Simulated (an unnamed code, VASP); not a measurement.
**TlCl in two plane-wave programs**

Aim: how closely do two programs agree when they are given the same cell, functional and k mesh? The cell comes out of the VASP series on this material, whose earlier steps may have relaxed, scaled or displaced it; both programs get it as it stands.

Main program and level: unnamed code; plane waves, with VASP 6.6.1 beside it; relaxation of cell and atoms at LDA.

### 1. Set-up

Symmetry: Pm-3m, No. 221, cubic system. The conventional cell has a = 3.694 Å, b = 3.694 Å, c = 3.694 Å, α = 90.00°, β = 90.00°, γ = 90.00°. Nearest to Tl lie 8 Cl at 3.20 Å. Nearest to Cl lie 8 Tl at 3.20 Å. Farther neighbours and most contacts between anions are not listed.

### 2. The unnamed code: relaxation of cell and atoms, LDA

The unnamed code runs on its default PAW (the set named soft_2) files.

The relaxed volume is the usual yardstick between codes: its relative difference is about their pressure difference at one cell divided by the bulk modulus.

input.yaml reads:

```yaml
crystal:
  lattice:
    - [3.6942464565, 0.0, 0.0]
    - [0.0, 3.6942464565, 0.0]
    - [0.0, 0.0, 3.6942464565]
  atoms:
    - { symbol: Tl, position: [0.0, 0.0, 0.0] }
    - { symbol: Cl, position: [0.5, 0.5, 0.5] }
hamiltonian:
  xc: lda
  pseudopotentials: { kind: paw }
kpoints:
  mp_grid: { grid: [6, 6, 6] }
scf:
  occupations: { method: gaussian, width: 0.03 }
relax:
  f_tol: 0.01
  max_steps: 60
  cell: { stress_tol: 0.05 }
output:
  forces: true
  stress: true
```

On the command line:

```bash
$ dft run input.yaml --threads 4 --pin off --max-ram 9216MiB --backend cpu --events-out ev --progress --plain --runs-dir out
```

Numbers of over 12 decimals in the logs are rounded to 6 here.

Log:

```text
Engine: dft, x86_64-unknown-linux-gnu
Pseudopotentials: kind: paw
Pseudopotential: Tl, paw, valence charge 13, recommended cutoff 420 eV (normal), Tl.paw
Pseudopotential: Cl, paw, valence charge 7, recommended cutoff 420 eV (normal), Cl.paw
Functional definition: SPW92
  exchange = slater_x
  correlation = pw_c
Crystal: 2 atoms, lattice volume = 50.417 Å³
Basis set: ecut = 420 eV, 1021 PW (Γ)
Bands: 14, of which v1, the nominal top of the filled ones, is band 10 counted from 1 (9 counted from 0)
Symmetry: 48 space group operations
Space group: Pm-3m (ITA 221), of the structure as read, at distance tolerance 3.7e-5 Å
k-points: 20 of 216
Non-local potential: Tl, projectors of the file, l = 0: 2, l = 1: 2, l = 2: 2, l = 3: 1
Non-local potential: Cl, projectors of the file, l = 0: 2, l = 1: 2, l = 2: 2
PAW form: soft (Blöchl's): semilocal exchange-correlation on the pseudo side does not see the compensation charge
PAW frozen core: Tl, regenerated for the run's functional, and the local potential with it (the file was generated under x = pbe(κ = 0.804, μ = 0.219515), c = pbe(β = 0.066725))
PAW frozen core: Cl, regenerated for the run's functional, and the local potential with it (the file was generated under x = pbe(κ = 0.804, μ = 0.219515), c = pbe(β = 0.066725))
PAW one-centre angular grid: Tl, 590 points (default); XC on 64 Gauss nodes
PAW one-centre angular grid: Cl, 110 points (default); XC on 64 Gauss nodes
Initial density: superposition of atomic densities (neutral atoms: chi_scale 0, normalization atom), corrected by the library's trained network
Initial wavefunctions: pseudopotential atomic-orbital guess
Functional: x = slater, c = lda
SCF iter   1: F=—  HF=-12192.466192 eV  |F-HF|=—  |Δ(HF+E_count)|=         —  Δρ=6.91e-3  dr2=3.17e-2  ethr=1.77e-3  ⟨swp⟩=6.3  Hψ=1568  notcnv=0
preconditioner: auto → none  [insulator: Δε(μ)=1.457 eV  Ē_g=13.517 eV  σ=0.030 eV  W_gap=1.00  n_scr=6 (ndim 8)  ℏωp=23.4 eV  f_vac=0.000  D(μ)=0.00/eV (n_scr^D=0)  ε∞_Penn≈4.0]
SCF iter   2: F=—  HF=-12192.454309 eV  |F-HF|=—  |Δ(HF+E_count)|=   1.19e-2  Δρ=2.71e-3  dr2=2.34e-3  ethr=1.59e-4  ⟨swp⟩=2.8  Hψ=690  notcnv=0
SCF iter   3: F=—  HF=-12192.453581 eV  |F-HF|=—  |Δ(HF+E_count)|=   7.28e-4  Δρ=1.08e-3  dr2=3.71e-4  ethr=1.17e-5  ⟨swp⟩=2.0  Hψ=479  notcnv=0
SCF iter   4: F=—  HF=-12192.453490 eV  |F-HF|=—  |Δ(HF+E_count)|=   9.08e-5  Δρ=4.81e-4  dr2=7.39e-5  ethr=1.86e-6  ⟨swp⟩=2.0  Hψ=452  notcnv=0
SCF iter   5: F=—  HF=-12192.453468 eV  |F-HF|=—  |Δ(HF+E_count)|=   2.26e-5  Δρ=1.03e-4  dr2=3.05e-6  ethr=3.69e-7  ⟨swp⟩=2.5  Hψ=418  notcnv=0
SCF iter   6: F=-12192.453467 eV  HF=-12192.453467 eV  |F-HF|=2.02e-8  |Δ(HF+E_count)|=   1.02e-6  Δρ=1.21e-5  dr2=4.56e-8  ethr=5.00e-10  ⟨swp⟩=3.0  Hψ=1116  notcnv=0
SCF 1 converged in 6 iterations: F = -12192.453467 eV  dr2 = 4.56e-8
  greatest PAW one-centre occupation: 0.966 electrons in one spin orbital (limit 2), on the Tl atom at site 0 (counted from 0), in its partial waves of l = 2
relax step   1: F+E_penalty+E_count = -12192.45346653 eV  Δ(F+E_penalty+E_count) = +0.000e0 eV  max|allowed force component| = 8.217e-31 eV/Å  Δτ_max = 0.0000 Å  P = +0.007 GPa  Ω = 50.417 Å³  (6 SCF iters, dr2 threshold 1.00e-7 eV, accepted)
Initial density: handed on by an earlier stage of this run
Initial wavefunctions: pseudopotential atomic-orbital guess (no wavefunctions were taken with the density)
iter 1 solved again at ethr=2.68e-7 eV; its pass at ethr=3.10e-3 eV (dr2=5.37e-5 eV) is discarded
SCF iter   1: F=—  HF=-12192.453461 eV  |F-HF|=—  |Δ(HF+E_count)|=         —  Δρ=1.21e-5  dr2=4.58e-8  ethr=2.68e-7  ⟨swp⟩=3.8  Hψ=2415  notcnv=0
eigensolver tolerance schedule: the retry pair's looser diagonalisation over-reported the residual by 1169.17 of it (diagonalisation noise at 0.11 of the residual, at the tolerance the schedule requests for it); recorded, not acted on — ethr = c·dr2/N_el stays at c = 1.0e-1
preconditioner: auto → none  [insulator: Δε(μ)=1.568 eV  Ē_g=13.578 eV  σ=0.030 eV  W_gap=1.00  n_scr=6 (ndim 8)  ℏωp=23.4 eV  f_vac=0.000  D(μ)=0.00/eV (n_scr^D=0)  ε∞_Penn≈4.0]
SCF iter   2: F=—  HF=-12192.453467 eV  |F-HF|=—  |Δ(HF+E_count)|=   5.06e-6  Δρ=5.74e-6  dr2=6.54e-9  ethr=2.29e-10  ⟨swp⟩=2.1  Hψ=432  notcnv=0
SCF iter   3: F=—  HF=-12192.453467 eV  |F-HF|=—  |Δ(HF+E_count)|=  7.26e-10  Δρ=1.33e-6  dr2=5.33e-10  ethr=3.27e-11  ⟨swp⟩=1.0  Hψ=280  notcnv=0
SCF iter   4: F=—  HF=-12192.453467 eV  |F-HF|=—  |Δ(HF+E_count)|=  9.09e-12  Δρ=2.00e-7  dr2=2.69e-11  ethr=2.67e-12  ⟨swp⟩=2.6  Hψ=441  notcnv=0
SCF iter   5: F=-12192.453467 eV  HF=-12192.453467 eV  |F-HF|=0.00e0  |Δ(HF+E_count)|=  1.27e-11  Δρ=7.69e-8  dr2=1.41e-12  ethr=1.00e-12  ⟨swp⟩=5.0  Hψ=1130  notcnv=0
SCF 2 converged in 5 iterations: F = -12192.453467 eV  dr2 = 1.41e-12
relax step   2: F+E_penalty+E_count = -12192.45346654 eV  Δ(F+E_penalty+E_count) = -8.253e-9 eV  max|allowed force component| = 3.928e-30 eV/Å  Δτ_max = 0.0000 Å  P = +0.007 GPa  Ω = 50.417 Å³  stress off target by 7.24e-3 GPa  SCF on the basis re-selected at this cell (its energy is not comparable with the rows above)  (5 SCF iters)
basis re-selected at this cell: Δ(F+E_penalty+E_count) = -8.253e-9 eV, ΔP = +0.000 GPa vs the last step (what re-selecting the basis moved, of the pressure what is left beyond the Pulay correction that the steps carried, after the strain that the cell walked since its last selection, with what the two solves' SCF thresholds leave and, on support functions, any second-order correction that the steps lacked; it is no m [...]
SCF converged after 5 iterations
Free energy (F): -12192.453467 eV
Harris-Foulkes:  -12192.453467 eV  (|F-HF|=0.00e0)
Internal energy: -12192.453467 eV  (E = F + TS)
E sigma→0 (E₀):  -12192.453467 eV
Fermi energy:    7.310332 eV
--- Per-component energies (eV) ---
  E_band       = -19.629942
  E_kinetic    = 492.874251
  E_local      = -1112.345019  (includes V_loc(G=0)·N_el)
  E_nonlocal   = 352.343900
  E_hartree    = 390.979130
  E_xc         = -335.446567
  E_vxc        = -265.051374  (∫ρ·V_xc dr)
  E_paw        = -10490.985022  (= ΣΔE_a)
  E_vpaw       = -269.410093  (= ΣTr[D̂ρ^β])
  E_aug_tail   = 0.000130  (compensation charges beyond the density's cutoff)
  E_ewald      = -1489.923201
  E_core_change = 0.048931  (= ΣΔE_core)
  E_smearing   = -0.000000  (= −TS)
  E_closure    = -0.000000  (closes the sum)
  Σ components = -12192.453467   (vs F -12192.453467, Δ=0.00e0)
--- Forces (eV/Å), atoms counted from 1 ---
  atom   1  Tl    -0.00000000     0.00000000     0.00000000
  atom   2  Cl     0.00000000    -0.00000000    -0.00000000
  max |Σ_I F_I| component: 7.66e-30 eV/Å
--- Stress (GPa, compression-positive) ---
        0.007238       0.000000       0.000000
        0.000000       0.007238       0.000000
        0.000000       0.000000       0.007238
  P = ⅓ Tr σ = 0.0072 GPa (0.072 kbar)
--- Relaxed structure (1 steps of the walk, 1 accepted, 1 SCFs on fresh bases) ---
  F+E_penalty+E_count = -12192.45346654 eV   max|allowed force component| = 3.928e-30 eV/Å   (the final SCF, on the basis selected at the relaxed cell)
  cell:  # Å, volume = 50.4171 Å³
    - [3.6942464565, 0.0, 0.0]
    - [0.0, 3.6942464565, 0.0]
    - [0.0, 0.0, 3.6942464565]
  atoms:
    - { symbol: Tl, position: [0.0, 0.0, 0.0] }
    - { symbol: Cl, position: [0.5, 0.5, 0.5] }
```

Run time: 0.66 s. Hardware: 4 threads of Intel Xeon at 2.60GHz (Ice Lake), shared host; peak memory 0.38 GiB; 1.7 s of CPU time.

### 3. VASP: relaxation of cell and atoms, LDA

The same cell, functional (in two slightly different forms), mesh and smearing now go to VASP, with its own data sets and cutoff.

Lines of VASP's logs that name or quote its potential files are left out.

INCAR reads:

```
SYSTEM = TlCl
PREC = Accurate
ENCUT = 450
EDIFF = 1E-06
NELM = 100
ISMEAR = 0
SIGMA = 0.03
LREAL = .FALSE.
ALGO = Normal
GGA = CA
NBANDS = 16
LORBIT = 11
LWAVE = .FALSE.
LCHARG = .FALSE.
KPAR = 4
IBRION = 2
NSW = 50
ISIF = 3
EDIFFG = -0.006
```

POSCAR reads:

```
TlCl
1.0
    3.6942464565      0.0000000000      0.0000000000
    0.0000000000      3.6942464565      0.0000000000
    0.0000000000      0.0000000000      3.6942464565
Tl Cl
1 1
Direct
    0.0000000000      0.0000000000      0.0000000000
    0.5000000000      0.5000000000      0.5000000000
```

KPOINTS reads:

```
Automatic mesh
0
Gamma
6 6 6
0 0 0
```

Potentials, in the order of the species: Tl_d and Cl (LDA family, release 64).

On the command line:

```bash
$ mpirun -np 4 vasp_std
```

Log:

```text
[banner, memory and clock lines left out]
running    4 mpi-ranks, on    1 nodes
 distrk:  each k-point on    1 cores,    4 groups
 distr:  one band on    1 cores,    1 groups

 POSCAR found type information on POSCAR TlCl
 POSCAR found :  2 types and       2 ions
 LDA part: xc-table for (Slater(with rela. corr.)+CA(PZ))
 , standard interpolation
 POSCAR, INCAR and KPOINTS ok, starting setup
 FFT: planning ... GRIDC
 FFT: planning ... GRID_SOFT
 FFT: planning ... GRID
 WAVECAR not read
 entering main loop
       N       E                     dE             d eps       ncg     rms          rms(c)
DAV:   1     0.882124796361E+02    0.88212E+02   -0.96663E+03   664   0.101E+03
DAV:   2    -0.441056111482E+01   -0.92623E+02   -0.89819E+02   816   0.224E+02
DAV:   3    -0.728079278958E+01   -0.28702E+01   -0.28668E+01   776   0.367E+01
DAV:   4    -0.729914477089E+01   -0.18352E-01   -0.18351E-01   824   0.339E+00
DAV:   5    -0.729939667499E+01   -0.25190E-03   -0.25190E-03   776   0.369E-01    0.400E+00
DAV:   6    -0.703069487072E+01    0.26870E+00   -0.51338E-01   720   0.424E+00    0.257E+00
DAV:   7    -0.701022388250E+01    0.20471E-01   -0.74471E-02   760   0.148E+00    0.142E+00
DAV:   8    -0.700623356428E+01    0.39903E-02   -0.13088E-02   760   0.786E-01    0.252E-01
DAV:   9    -0.700595529829E+01    0.27827E-03   -0.87142E-04   768   0.182E-01    0.969E-02
DAV:  10    -0.700597656799E+01   -0.21270E-04   -0.22678E-04   752   0.883E-02    0.487E-02
DAV:  11    -0.700596799079E+01    0.85772E-05   -0.33572E-05   784   0.377E-02    0.186E-02
DAV:  12    -0.700596811134E+01   -0.12055E-06   -0.19971E-06   728   0.893E-03
   1 F= -.70059681E+01 E0= -.70059681E+01  d E =-.700597E+01
 curvature:   0.00 expect dE= 0.000E+00 dE for cont linesearch  0.000E+00
 trial: gam= 0.00000 g(F)=  0.000E+00 g(S)=  0.114E-04 ort = 0.000E+00 (trialstep = 0.100E+01)
 search vector abs. value=  0.114E-04
 bond charge predicted
       N       E                     dE             d eps       ncg     rms          rms(c)
DAV:   1    -0.700613182551E+01   -0.16383E-03   -0.27212E-03   688   0.428E-01    0.739E-02
DAV:   2    -0.700599192303E+01    0.13990E-03   -0.27036E-04   728   0.123E-01    0.231E-02
DAV:   3    -0.700597383871E+01    0.18084E-04   -0.62047E-05   744   0.638E-02    0.179E-02
DAV:   4    -0.700597329311E+01    0.54560E-06   -0.19376E-06   648   0.105E-02
   2 F= -.70059733E+01 E0= -.70059733E+01  d E =-.518176E-05
 trial-energy change:   -0.000005  1 .order   -0.000009   -0.000011   -0.000007
 step:   2.3626(harm=  2.3626)  dis= 0.00000  next Energy=    -7.005982 (dE=-0.135E-04)
 reached required accuracy - stopping structural energy minimisation
```

Hardware: 4 MPI ranks of Intel Xeon Platinum 8375C at 2.90GHz (Ice Lake), shared host.

From OUTCAR (step 3):

```text
ion  position               nearest neighbor table
   1  0.000  0.000  0.000-   2 3.20   2 3.20   2 3.20   2 3.20   2 3.20   2 3.20   2 3.20   2 3.20

  LATTYP: Found a simple cubic cell.
 ALAT       =     3.6942464565

 Subroutine GETGRP returns: Found 48 space group operations
 (whereof 48 operations were pure point group operations)

The static configuration has the point symmetry O_h .

 Found     20 irreducible k-points:

   k-points           NKPTS =     20   k-points in BZ     NKDIM =     20   number of bands    NBANDS=     16

   dimension x,y,z NGX =    28 NGY =   28 NGZ =   28
   dimension x,y,z NGXF=    56 NGYF=   56 NGZF=   56

   ENCUT  =  450.0 eV  33.07 Ry    5.75 a.u.   6.39  6.39  6.39*2*pi/ulx,y,z

   NELECT =      20.0000    total number of electrons

 k-points in reciprocal lattice and weights: Automatic mesh
   0.00000000  0.00000000  0.00000000       0.005
   0.16666667  0.00000000  0.00000000       0.028
   0.33333333  0.00000000  0.00000000       0.028
   0.50000000  0.00000000  0.00000000       0.014
   0.16666667  0.16666667  0.00000000       0.056
   0.33333333  0.16666667  0.00000000       0.111
   0.50000000  0.16666667  0.00000000       0.056
   0.33333333  0.33333333  0.00000000       0.056
   0.50000000  0.33333333  0.00000000       0.056
[...]
0.50000000  0.50000000  0.33333333       0.028
   0.50000000  0.50000000  0.50000000       0.005

 average (electrostatic) potential at core
       1 -84.4015       2 -94.6138

 E-fermi :   4.0447

 k-point     1 :       0.0000    0.0000    0.0000
  band No.  band energies     occupation
    ...
      6      -6.0701      2.00000
      7      -1.1507      2.00000
      8       1.7312      2.00000
      9       1.7312      2.00000
     10       1.7312      2.00000
     11      11.1324      0.00000
     12      11.1324      0.00000
     13      11.8804      0.00000
     14      11.8804      0.00000
     15      11.8804      0.00000
    ...

 k-point     2 :       0.1667    0.0000    0.0000
  band No.  band energies     occupation
    ...
      6      -6.0672      2.00000
      7      -1.5430      2.00000
      8       1.8661      2.00000
      9       1.8661      2.00000
     10       2.0709      2.00000
     11       9.3901      0.00000
     12      11.2795      0.00000
     13      11.4326      0.00000
     14      11.4326      0.00000
     15      13.0740      0.00000
    ...

 k-point     3 :       0.3333    0.0000    0.0000
  band No.  band energies     occupation
    ...
      6      -6.0613      2.00000
      7      -2.2030      2.00000
      8       2.1546      2.00000
      9       2.1546      2.00000
     10       2.9326      2.00000
     11       6.9150      0.00000
     12      10.5764      0.00000
     13      10.5764      0.00000
     14      11.6555      0.00000
     15      15.5480      0.00000
    ...

  Total        0.0072417      0.0072417      0.0072417      0.0000000      0.0000000     -0.0000000
  in kB        0.2299227      0.2299227      0.2299227      0.0000000      0.0000000     -0.0000000
  external PRESSURE =       0.2299227 kB  Pullay stress =       0.0000000 kB

  energy-cutoff  :      450.00
  volume of cell :       50.46
      direct lattice vectors                 reciprocal lattice vectors
     3.695365348  0.000000000 -0.000000000     0.270609238  0.000000000  0.000000000
    -0.000000000  3.695365348  0.000000000    -0.000000000  0.270609238 -0.000000000
    -0.000000000  0.000000000  3.695365348     0.000000000  0.000000000  0.270609238

 POSITION                                       TOTAL-FORCE (eV/Angst)
 -----------------------------------------------------------------------------------
      0.00000      0.00000      0.00000         0.000000      0.000000      0.000000
      1.84768      1.84768      1.84768        -0.000000      0.000000      0.000000
 -----------------------------------------------------------------------------------
    total drift:                               -0.000000      0.000000      0.000000

  FREE ENERGIE OF THE ION-ELECTRON SYSTEM (eV)
  ---------------------------------------------------
  free  energy   TOTEN  =        -7.0059732931 eV

  energy  without entropy=       -7.0059732931  energy(sigma->0) =       -7.00597329

 reached required accuracy - stopping structural energy minimisation

 total charge
# of ion       s       p       d       tot
------------------------------------------
    1        1.307   0.157   9.662  11.125
    2        1.603   3.470   0.000   5.073
--------------------------------------------------
tot          2.910   3.627   9.662  16.198

[... 3 further parts left out ...]
```

The run keeps the 48 symmetry operations of its start, so it cannot find a distortion of lower symmetry.

### 4. Differences

Known differences besides the PAW data sets themselves: the two LDA forms differ slightly; both relaxations stop at a tolerance, which leaves soft axes loose, and VASP keeps its plane-wave basis; the cutoff is 420 eV in the unnamed code and 450 eV in VASP; the unnamed code makes its cores anew for this functional, VASP keeps those of its LDA data sets; the unnamed code adds a Pulay correction to the stress that steers its cell, VASP none. Total energies have different zeros and are not compared.

The two programs side by side:

```tsv
quantity	unnamed code	VASP	difference
volume (Å³)	50.42	50.46	-0.09 %
edge a after relaxation, in the typed setting (Å)	3.694	3.695	-0.03 %
```

The walks stopped with 0.01 GPa left in the unnamed code and 0.02 GPa in VASP; each walk ends within a tolerance, so the volume difference is uncertain by about these residues over the bulk modulus, most in soft cells.

### 5. Outcome

| Item | Value |
| --- | --- |
| difference in volume (relaxation of cell and atoms, LDA) | -0.091 % |

What this shows: The difference in volume is -0.091 % (relaxation of cell and atoms, LDA), within the 1.2 % picked in this series as the mark of a large difference, as far as the stopping tolerances let one tell. 1 further run on this material is not shown. How closely two codes agree says nothing of how well the functional describes the real material.

[Lines on the potential files, build, host, timing and source positions are cut from VASP's logs without a mark.]

[Logs are printed without paths, hosts, clocks, repeated set-up lines and the standing remarks that a program may print on its own settings, such as how far it seeks lower states.]

[Hosts, paths, dates, database ids (printed as entryN), source tags and the programs' standing remarks are cut or masked in the printed files.]
